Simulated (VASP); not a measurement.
# ZrPbO3 (Pmmm) in VASP: a series of runs, part 2 of 2

VASP 6.6.1. The steps go on from the part before.

## (3) Single point, r2SCAN (strain +0.0450 x Voigt [1, -1, 0, 0, 0, 0])

Contents of POSCAR:

```
ZrPbO3
1.0
    4.3467302039      0.0000000000      0.0000000000
    0.0000000000      3.9723706649      0.0000000000
    0.0000000000      0.0000000000      4.1595504344
Zr Pb O
1 1 3
Direct
    0.0000000000      0.0000000000      0.0000000000
    0.5000000000      0.5000000000      0.5000000000
    0.5000000000      0.0000000000      0.0000000000
    0.0000000000      0.0000000000      0.5000000000
    0.0000000000      0.5000000000      0.0000000000
```

Contents of INCAR.step1:

```
SYSTEM = ZrPbO3
  PREC = Accurate
  ENCUT = 520
  ISMEAR = 0
  SIGMA = 0.05
  LREAL = .False.
  LASPH = .True.
  NELM = 80
  NBANDS = 30
  GGA = PE
  ALGO = Normal
  EDIFF = 1E-4
  LWAVE = .True.
  LCHARG = .False.
```

Contents of INCAR.step2:

```
SYSTEM = ZrPbO3
  PREC = Accurate
  ENCUT = 520
  EDIFF = 1E-6
  ISMEAR = 0
  SIGMA = 0.05
  LREAL = .False.
  LASPH = .True.
  NELM = 80
  ALGO = Normal
  ISIF = 2
  LWAVE = .False.
  LCHARG = .False.
  METAGGA = R2SCAN
  LMIXTAU = .True.
  NBANDS = 30
  ISTART = 1
```

Contents of KPOINTS:

```
Automatic mesh
0
Gamma
  6 6 6
  0 0 0
```

Potentials or basis: VASP PAW PBE potentials, release 64 (Zr_sv, Pb_d, O).

Command:

```
$ cat potpaw_PBE.64/Zr_sv/POTCAR potpaw_PBE.64/Pb_d/POTCAR potpaw_PBE.64/O/POTCAR > POTCAR
$ cp INCAR.step1 INCAR
$ mpirun -np 1 vasp_std > vasp.out
$ cp INCAR.step2 INCAR
$ mpirun -np 1 vasp_std > vasp.out
```

OUTCAR:

```text
SYSTEM = ZrPbO3
   PREC = Accurate
   ENCUT = 520
   EDIFF = 1E-6
   ISMEAR = 0
   LREAL = .False.
   LASPH = .True.
   NELM = 80
   ISIF = 2
   METAGGA = R2SCAN
   ISTART = 1

 ion  position               nearest neighbor table
   1  0.000  0.000  0.000-   5 1.99   5 1.99   4 2.08   4 2.08   3 2.17   3 2.17   2 3.60   2 3.60
                             2 3.60   2 3.60   2 3.60   2 3.60   2 3.60   2 3.60
   2  0.500  0.500  0.500-   3 2.88   3 2.88   3 2.88   3 2.88   4 2.94   4 2.94   4 2.94   4 2.94
                             5 3.01   5 3.01   5 3.01   5 3.01   1 3.60   1 3.60   1 3.60   1 3.60
   3  0.500  0.000  0.000-   1 2.17   1 2.17   2 2.88   2 2.88   2 2.88   2 2.88
   4  0.000  0.000  0.500-   1 2.08   1 2.08   2 2.94   2 2.94   2 2.94   2 2.94
   5  0.000  0.500  0.000-   1 1.99   1 1.99   2 3.01   2 3.01   2 3.01   2 3.01

  LATTYP: Found a simple orthorhombic cell.
 ALAT       =     3.9723706649
 B/A-ratio  =     1.0471204188
 C/A-ratio  =     1.0942408377

  Lattice vectors:

 A1 = (   0.0000000000,   3.9723706649,   0.0000000000)
 A2 = (   0.0000000000,   0.0000000000,   4.1595504344)
 A3 = (   4.3467302039,   0.0000000000,   0.0000000000)

Analysis of symmetry for initial positions (statically):
=====================================================================
 Subroutine PRICEL returns:
 Original cell was already a primitive cell.

 Routine SETGRP: Setting up the symmetry group for a
 simple orthorhombic supercell.

 Subroutine GETGRP returns: Found  8 space group operations
 (whereof  8 operations were pure point group operations)
 out of a pool of  8 trial point group operations.

The static configuration has the point symmetry D_2h.

Analysis of symmetry for dynamics (positions and initial velocities):
=====================================================================
 Subroutine PRICEL returns:
 Original cell was already a primitive cell.

 Routine SETGRP: Setting up the symmetry group for a
 simple orthorhombic supercell.

 Subroutine GETGRP returns: Found  8 space group operations
 (whereof  8 operations were pure point group operations)
 out of a pool of  8 trial point group operations.

The dynamic configuration has the point symmetry D_2h.

 Subroutine INISYM returns: Found  8 space group operations
 (whereof  8 operations are pure point group operations),
 and found     1 'primitive' translations

----------------------------------------------------------------------------------------

                                     Primitive cell

  volume of cell :      71.8222

  direct lattice vectors                    reciprocal lattice vectors
     4.346730204  0.000000000  0.000000000     0.230057987  0.000000000  0.000000000
     0.000000000  3.972370665  0.000000000     0.000000000  0.251738844  0.000000000
     0.000000000  0.000000000  4.159550434     0.000000000  0.000000000  0.240410596

  length of vectors
     4.346730204  3.972370665  4.159550434     0.230057987  0.251738844  0.240410596

  position of ions in fractional coordinates (direct lattice)
     0.000000000  0.000000000  0.000000000
     0.500000000  0.500000000  0.500000000
     0.500000000  0.000000000  0.000000000
     0.000000000  0.000000000  0.500000000
     0.000000000  0.500000000  0.000000000

  ion indices of the primitive-cell ions
[... 26 lines left out ...]
     0.000000000  0.000000000  0.000000000

 Subroutine IBZKPT returns following result:
 ===========================================

 Found     64 irreducible k-points:

 Following reciprocal coordinates:
            Coordinates               Weight
  0.000000  0.000000  0.000000      1.000000
  0.166667  0.000000  0.000000      2.000000
  0.333333  0.000000  0.000000      2.000000
  0.500000  0.000000  0.000000      1.000000
  0.000000  0.166667  0.000000      2.000000
  0.166667  0.166667  0.000000      4.000000
[... 16 lines left out ...]
  0.333333  0.166667  0.166667      8.000000
  0.500000  0.166667  0.166667      4.000000
 [... further k-points ...]
   k-points           NKPTS =     64   k-points in BZ     NKDIM =     64   number of bands    NBANDS=     30
   number of dos      NEDOS =    301   number of ions     NIONS =      5
   total plane-waves  NPLWV =  30720
   dimension x,y,z NGX =    32 NGY =   30 NGZ =   32
   dimension x,y,z NGXF=    64 NGYF=   60 NGZF=   64
   ions per type =               1   1   3
   NGX,Y,Z   is equivalent  to a cutoff of  12.24, 12.56, 12.79 a.u.
   NGXF,Y,Z  is equivalent  to a cutoff of  24.48, 25.11, 25.58 a.u.
 SYSTEM =  ZrPbO3
   PREC   = accura    normal or accurate (medium, high low for compatibility)
   ISTART =      1    job   : 0-new  1-cont  2-samecut
   ICHARG =      0    charge: 1-file 2-atom 10-const
   ISPIN  =      1    spin polarized calculation?
   LNONCOLLINEAR =      F non collinear calculations
   LSORBIT =      F    spin-orbit coupling
   LASPH  =      T    aspherical Exc in radial PAW
   ENCUT  =  520.0 eV  38.22 Ry    6.18 a.u.   8.08  7.39  7.73*2*pi/ulx,y,z
   NELM   =     80;   NELMIN=  2; NELMDL=  0     # of ELM steps
   EDIFF  = 0.1E-05   stopping-criterion for ELM
   LREAL  =      F    real-space projection
   EDIFFG = 0.1E-04   stopping-criterion for IOM
   NSW    =      0    number of steps for IOM
   IBRION =     -1    ionic relax: 0-MD 1-quasi-New 2-CG
   NFREE  =      0    steps in history (QN), initial steepest desc. (CG)
   ISIF   =      2    stress and relaxation
   ISYM   =      2    0-nonsym 1-usesym 2-fastsym
   POTIM  = 0.5000    time-step for ionic-motion
   TEBEG  =    0.0;   TEEND  =   0.0 temperature during run
   PSTRESS=    0.0 pullay stress
   NELECT =      44.0000    total number of electrons
   NUPDOWN=      -1.0000    fix difference up-down
   EMIN   =  10.00;   EMAX   =-10.00  energy-range for DOS
   EFERMI =   0.00;   METHOD = LEGACY
   ISMEAR =     0;   SIGMA  =   0.05  broadening in eV -4-tet -1-fermi 0-gaus
   EFERMI_NEDOS =   21; number of points for ismear=-14 and -15
   IALGO  =     38    algorithm
   IMIX   =      4    mixing-type and parameters
     AMIX     =   0.40;   BMIX     =  1.00
     AMIX_MAG =   1.60;   BMIX_MAG =  1.00
  volume/ion in A,a.u.               =      14.36        96.94
  Fermi-wavevector in a.u.,A,eV,Ry     =   1.390399  2.627473 26.302910  1.933209
  Thomas-Fermi vector in A             =   2.514338
   LORBIT       =      0    0 simple, 1 ext, 2 COOP (PROOUT), +10 PAW based schemes
   METAGGA = R2SCAN    functional components
   LHFCALC =     F    Hartree Fock is set to
   AEXX    =    0.0000 exact exchange contribution
   IVDW    =     0    specifies the selected vdW correction
   LEPSILON=     F    determine dielectric tensor
   LRPA    =     F    only Hartree local field effects (RPA)
 non-spin polarized calculation
 Gauss-broadening in eV      SIGMA  =   0.05
  energy-cutoff  :      520.00
  volume of cell :       71.82
 maximum number of plane-waves:      1960
   NGX = 17   NGY = 15   NGZ = 15

 number of electron      43.9999993 magnetization

 Free energy of the ion-electron system (eV)
  ---------------------------------------------------
  ext. energy  EPLUGINS =         0.00000000
  ---------------------------------------------------
  free energy    TOTEN  =      -110.14183086 eV

  energy without entropy =     -110.14183086  energy(sigma->0) =     -110.14183086

 E-fermi :   5.6751     XC(G=0): -11.5881

 val. band max:        5.2957047085   @ k =   0.0000   0.5000   0.0000
 cond. band min:       7.6987637460   @ k =   0.0000   0.5000   0.0000
 fundamental gap:      2.4030590375
 Fermi energy:         5.6750938784

 k-point     1 :       0.0000    0.0000    0.0000
  band No.  band energies     occupation
      1     -43.2477      2.00000
      2     -20.8157      2.00000
      3     -20.7032      2.00000
      4     -20.6623      2.00000
      5     -12.6902      2.00000
      6     -12.2575      2.00000
[... 781 lines left out ...]
     29      15.0840      0.00000
     30      16.3387      0.00000

 [... further k-points ...]
[... 5 lines left out ...]
  --------------------------------------------------------------------------------------
  -------------------------------------------------------------------------------------
  Total       -3.5087841      6.3521490      0.2377467      0.0000000      0.0000000      0.0000000
  in kB      -78.2723513    141.7008358      5.3035438      0.0000000      0.0000000      0.0000000
  external PRESSURE =      22.9106761 kB  Pullay stress =       0.0000000 kB

 VOLUME and BASIS-vectors are now :
 -----------------------------------------------------------------------------
  energy-cutoff  :      520.00
  volume of cell :       71.82
      direct lattice vectors                 reciprocal lattice vectors
     4.346730204  0.000000000  0.000000000     0.230057987  0.000000000  0.000000000
     0.000000000  3.972370665  0.000000000     0.000000000  0.251738844  0.000000000
     0.000000000  0.000000000  4.159550434     0.000000000  0.000000000  0.240410596

 POSITION                                       TOTAL-FORCE (eV/Angst)
 -----------------------------------------------------------------------------------
      0.00000      0.00000      0.00000         0.000000      0.000000      0.000000
      2.17337      1.98619      2.07978         0.000000      0.000000      0.000000
      2.17337      0.00000      0.00000         0.000000      0.000000      0.000000
      0.00000      0.00000      2.07978         0.000000      0.000000      0.000000
      0.00000      1.98619      0.00000         0.000000      0.000000      0.000000
 -----------------------------------------------------------------------------------
    total drift:                                0.000000      0.000000     -0.000000

  FREE ENERGIE OF THE ION-ELECTRON SYSTEM (eV)
  ---------------------------------------------------
  free  energy   TOTEN  =      -110.1418308556 eV

  energy  without entropy=     -110.1418308556  energy(sigma->0) =     -110.14183086
```

Wall time 5.4 min (1 thread of Intel Xeon Platinum 8375C at 2.90GHz (Ice Lake), shared host); peak memory 0.27 GiB.

What came out:

```
Free energy            : -110.1418 eV
Pressure               : 2.3 GPa
Band gap on the k mesh : 2.40 eV
```

Stress tensor (GPa, compression positive):
```
-7.83  0.00  0.00
 0.00 14.17  0.00
 0.00  0.00  0.53
```

Caveat: the cell differs from its parent crystal (strain +0.0450 x Voigt [1, -1, 0, 0, 0, 0]); the PAW data sets were made with another functional, which shifts forces and pressure a little; spin-orbit coupling is left out, which moves the levels of the heavy elements.

## (4) Single point, r2SCAN (strain +0.0525 x Voigt [1, -1, 0, 0, 0, 0])

POSCAR: that of step 3 with these lines changed.

```diff
@@ -2,4 +2,4 @@
 1.0
-    4.3467302039      0.0000000000      0.0000000000
-    0.0000000000      3.9723706649      0.0000000000
+    4.3779268322      0.0000000000      0.0000000000
+    0.0000000000      3.9411740366      0.0000000000
     0.0000000000      0.0000000000      4.1595504344
```

Contents of INCAR.step1:

```
ALGO = Normal
EDIFF = 1E-4
ENCUT = 520
GGA = PE
ISMEAR = 0
LASPH = T
LCHARG = F
LREAL = F
LWAVE = T
NBANDS = 30
NELM = 80
PREC = Accurate
SIGMA = 0.05
```

Contents of INCAR.step2:

```
ALGO = Normal
EDIFF = 1E-6
ENCUT = 520
ISIF = 2
ISMEAR = 0
ISTART = 1
LASPH = T
LCHARG = F
LMIXTAU = T
LREAL = F
LWAVE = F
METAGGA = R2SCAN
NBANDS = 30
NELM = 80
PREC = Accurate
SIGMA = 0.05
```

Contents of KPOINTS:

```
k-points
0
Gamma
  6 6 6
```

Command:

```
$ cat potpaw_PBE.64/Zr_sv/POTCAR potpaw_PBE.64/Pb_d/POTCAR potpaw_PBE.64/O/POTCAR > POTCAR
$ cp INCAR.step1 INCAR
$ mpirun -np 1 vasp_std > vasp.out
$ cp INCAR.step2 INCAR
$ mpirun -np 1 vasp_std > vasp.out
```

Run time: 5.5 min. Hardware: 1 thread of Intel Xeon Platinum 8375C at 2.90GHz (Ice Lake), shared host; peak memory 0.28 GiB.

Results (log left out):

- Free energy: -110.0597 eV
- Pressure: 3.0 GPa
- Band gap on the k mesh: 2.32 eV

Stress tensor (GPa, compression positive):
```
-8.78  0.00  0.00
 0.00 17.26  0.00
 0.00  0.00  0.63
```

Levels at points of the mesh, in eV from the valence-band top:
```
           k point  band 18  band 19  band 20  band 21  band 22  band 23  band 24  band 25  band 26  band 27
(0.00, 0.00, 0.00)    -1.29    -1.07    -0.76    -0.62    -0.35     3.96     4.11     4.22     6.43     6.83
(0.50, 0.00, 0.00)    -1.52    -1.47    -0.66    -0.43    -0.38     2.94     4.24     5.14     5.34     6.96
(0.00, 0.50, 0.00)    -1.63    -1.44    -0.80    -0.67     0.00     2.32     4.06     5.20     5.48     7.38
(0.50, 0.50, 0.00)    -2.48    -1.97    -1.90    -0.99    -0.14     4.35     4.68     4.93     5.68     7.01
(0.00, 0.00, 0.50)    -1.55    -1.38    -0.82    -0.40    -0.12     2.69     4.15     5.18     5.69     6.96
(0.50, 0.00, 0.50)    -2.06    -1.76    -1.29    -0.59    -0.26     4.35     4.50     5.19     5.72     6.31
(0.00, 0.50, 0.50)    -2.62    -2.35    -2.31    -1.25    -0.05     4.26     4.77     5.18     6.23     6.96
(0.50, 0.50, 0.50)    -3.91    -3.47    -0.40    -0.37    -0.12     5.86     6.00     6.13     7.20     7.80
```

Caveat: the cell differs from its parent crystal (strain +0.0525 x Voigt [1, -1, 0, 0, 0, 0]); the cell stands under pressure; the PAW data sets were made with another functional, which shifts forces and pressure a little; spin-orbit coupling is left out, which moves the levels of the heavy elements.

## (5) Single point, r2SCAN (strain +0.0375 x Voigt [1, -1, 0, 0, 0, 0])

POSCAR: that of step 4 with these lines changed.

```diff
@@ -2,4 +2,4 @@
 1.0
-    4.3779268322      0.0000000000      0.0000000000
-    0.0000000000      3.9411740366      0.0000000000
+    4.3155335757      0.0000000000      0.0000000000
+    0.0000000000      4.0035672931      0.0000000000
     0.0000000000      0.0000000000      4.1595504344
```

Contents of INCAR.step1:

```
SYSTEM = ZrPbO3
ALGO = Normal ; EDIFF = 1E-4
ENCUT = 520 ; GGA = PE
ISMEAR = 0 ; LASPH = .True.
LCHARG = .False. ; LREAL = .False.
LWAVE = .True. ; NBANDS = 30
NELM = 60 ; PREC = Accurate
SIGMA = 0.05
```

Contents of INCAR.step2:

```
SYSTEM = ZrPbO3
ALGO = Normal ; EDIFF = 1E-7
ENCUT = 520 ; ISIF = 2
ISMEAR = 0 ; ISTART = 1
LASPH = .True. ; LCHARG = .False.
LMIXTAU = .True. ; LREAL = .False.
LWAVE = .False. ; METAGGA = R2SCAN
NBANDS = 30 ; NELM = 60
PREC = Accurate ; SIGMA = 0.05
```

Contents of KPOINTS:

```
k-points
0
Gamma
  6 6 6
  0 0 0
```

Command:

```
$ cat potpaw_PBE.64/Zr_sv/POTCAR potpaw_PBE.64/Pb_d/POTCAR potpaw_PBE.64/O/POTCAR > POTCAR
$ cp INCAR.step1 INCAR
$ mpirun -np 1 vasp_std > vasp.out
$ cp INCAR.step2 INCAR
$ mpirun -np 1 vasp_std > vasp.out
```

Run time: 5.3 min. Hardware: 1 thread of Intel Xeon Platinum 8375C at 2.90GHz (Ice Lake), shared host; peak memory 0.27 GiB.

Results (log left out):

| Item | Value |
| --- | --- |
| Free energy | -110.2101 eV |
| Pressure | 1.7 GPa |
| Band gap on the k mesh | 2.49 eV |

Stress tensor (GPa, compression positive):
```
-6.78  0.00  0.00
 0.00 11.32  0.00
 0.00  0.00  0.44
```

Levels at points of the mesh, in eV from the valence-band top:
| k point | band 18 | band 19 | band 20 | band 21 | band 22 | band 23 | band 24 | band 25 | band 26 | band 27 |
| --- | --- | --- | --- | --- | --- | --- | --- | --- | --- | --- |
| (0.00, 0.00, 0.00) | -1.19 | -1.05 | -0.67 | -0.56 | -0.39 | 4.04 | 4.14 | 4.23 | 6.58 | 6.86 |
| (0.50, 0.00, 0.00) | -1.50 | -1.42 | -0.60 | -0.43 | -0.31 | 2.93 | 4.25 | 5.28 | 5.43 | 6.97 |
| (0.00, 0.50, 0.00) | -1.60 | -1.37 | -0.71 | -0.61 | 0.00 | 2.49 | 4.12 | 5.33 | 5.53 | 7.26 |
| (0.50, 0.50, 0.00) | -2.43 | -1.92 | -1.81 | -0.94 | -0.10 | 4.53 | 4.72 | 4.94 | 5.88 | 6.82 |
| (0.00, 0.00, 0.50) | -1.44 | -1.42 | -0.72 | -0.44 | -0.11 | 2.74 | 4.19 | 5.29 | 5.66 | 7.00 |
| (0.50, 0.00, 0.50) | -2.05 | -1.82 | -1.35 | -0.68 | -0.19 | 4.50 | 4.64 | 5.08 | 5.90 | 6.34 |
| (0.00, 0.50, 0.50) | -2.53 | -2.23 | -2.12 | -1.14 | -0.03 | 4.42 | 4.83 | 5.10 | 6.28 | 6.79 |
| (0.50, 0.50, 0.50) | -3.89 | -3.52 | -0.26 | -0.24 | -0.07 | 5.96 | 6.06 | 6.11 | 7.34 | 7.74 |

Caveat: the cell differs from its parent crystal (strain +0.0375 x Voigt [1, -1, 0, 0, 0, 0]); the PAW data sets were made with another functional, which shifts forces and pressure a little; spin-orbit coupling is left out, which moves the levels of the heavy elements.

## (6) The runs side by side

```csv
cell,gap on the mesh (eV),pressure (GPa)
"a = 3.910, b = 4.409, c = 4.160 Å, 5 atoms",2.24,3.9
"a = 4.347, b = 3.972, c = 4.160 Å, 5 atoms",2.40,2.3
"a = 4.378, b = 3.941, c = 4.160 Å, 5 atoms",2.32,3.0
"a = 4.316, b = 4.004, c = 4.160 Å, 5 atoms",2.49,1.7
```

Alike in all rows: task single point; level r2SCAN; potentials or basis VASP PAW PBE potentials, release 64 (Zr_sv, Pb_d, O); no spin polarisation; k mesh 6 × 6 × 6; cutoff (eV) 520; smearing gaussian 0.05 eV.

Caveats: the PAW data sets were made with another functional, which shifts forces and pressure a little; spin-orbit coupling is left out, which moves the levels of the heavy elements; the cell stands under pressure (at least some runs).

Total energies depend on the potentials used, so only differences within one code and one set of settings carry meaning.
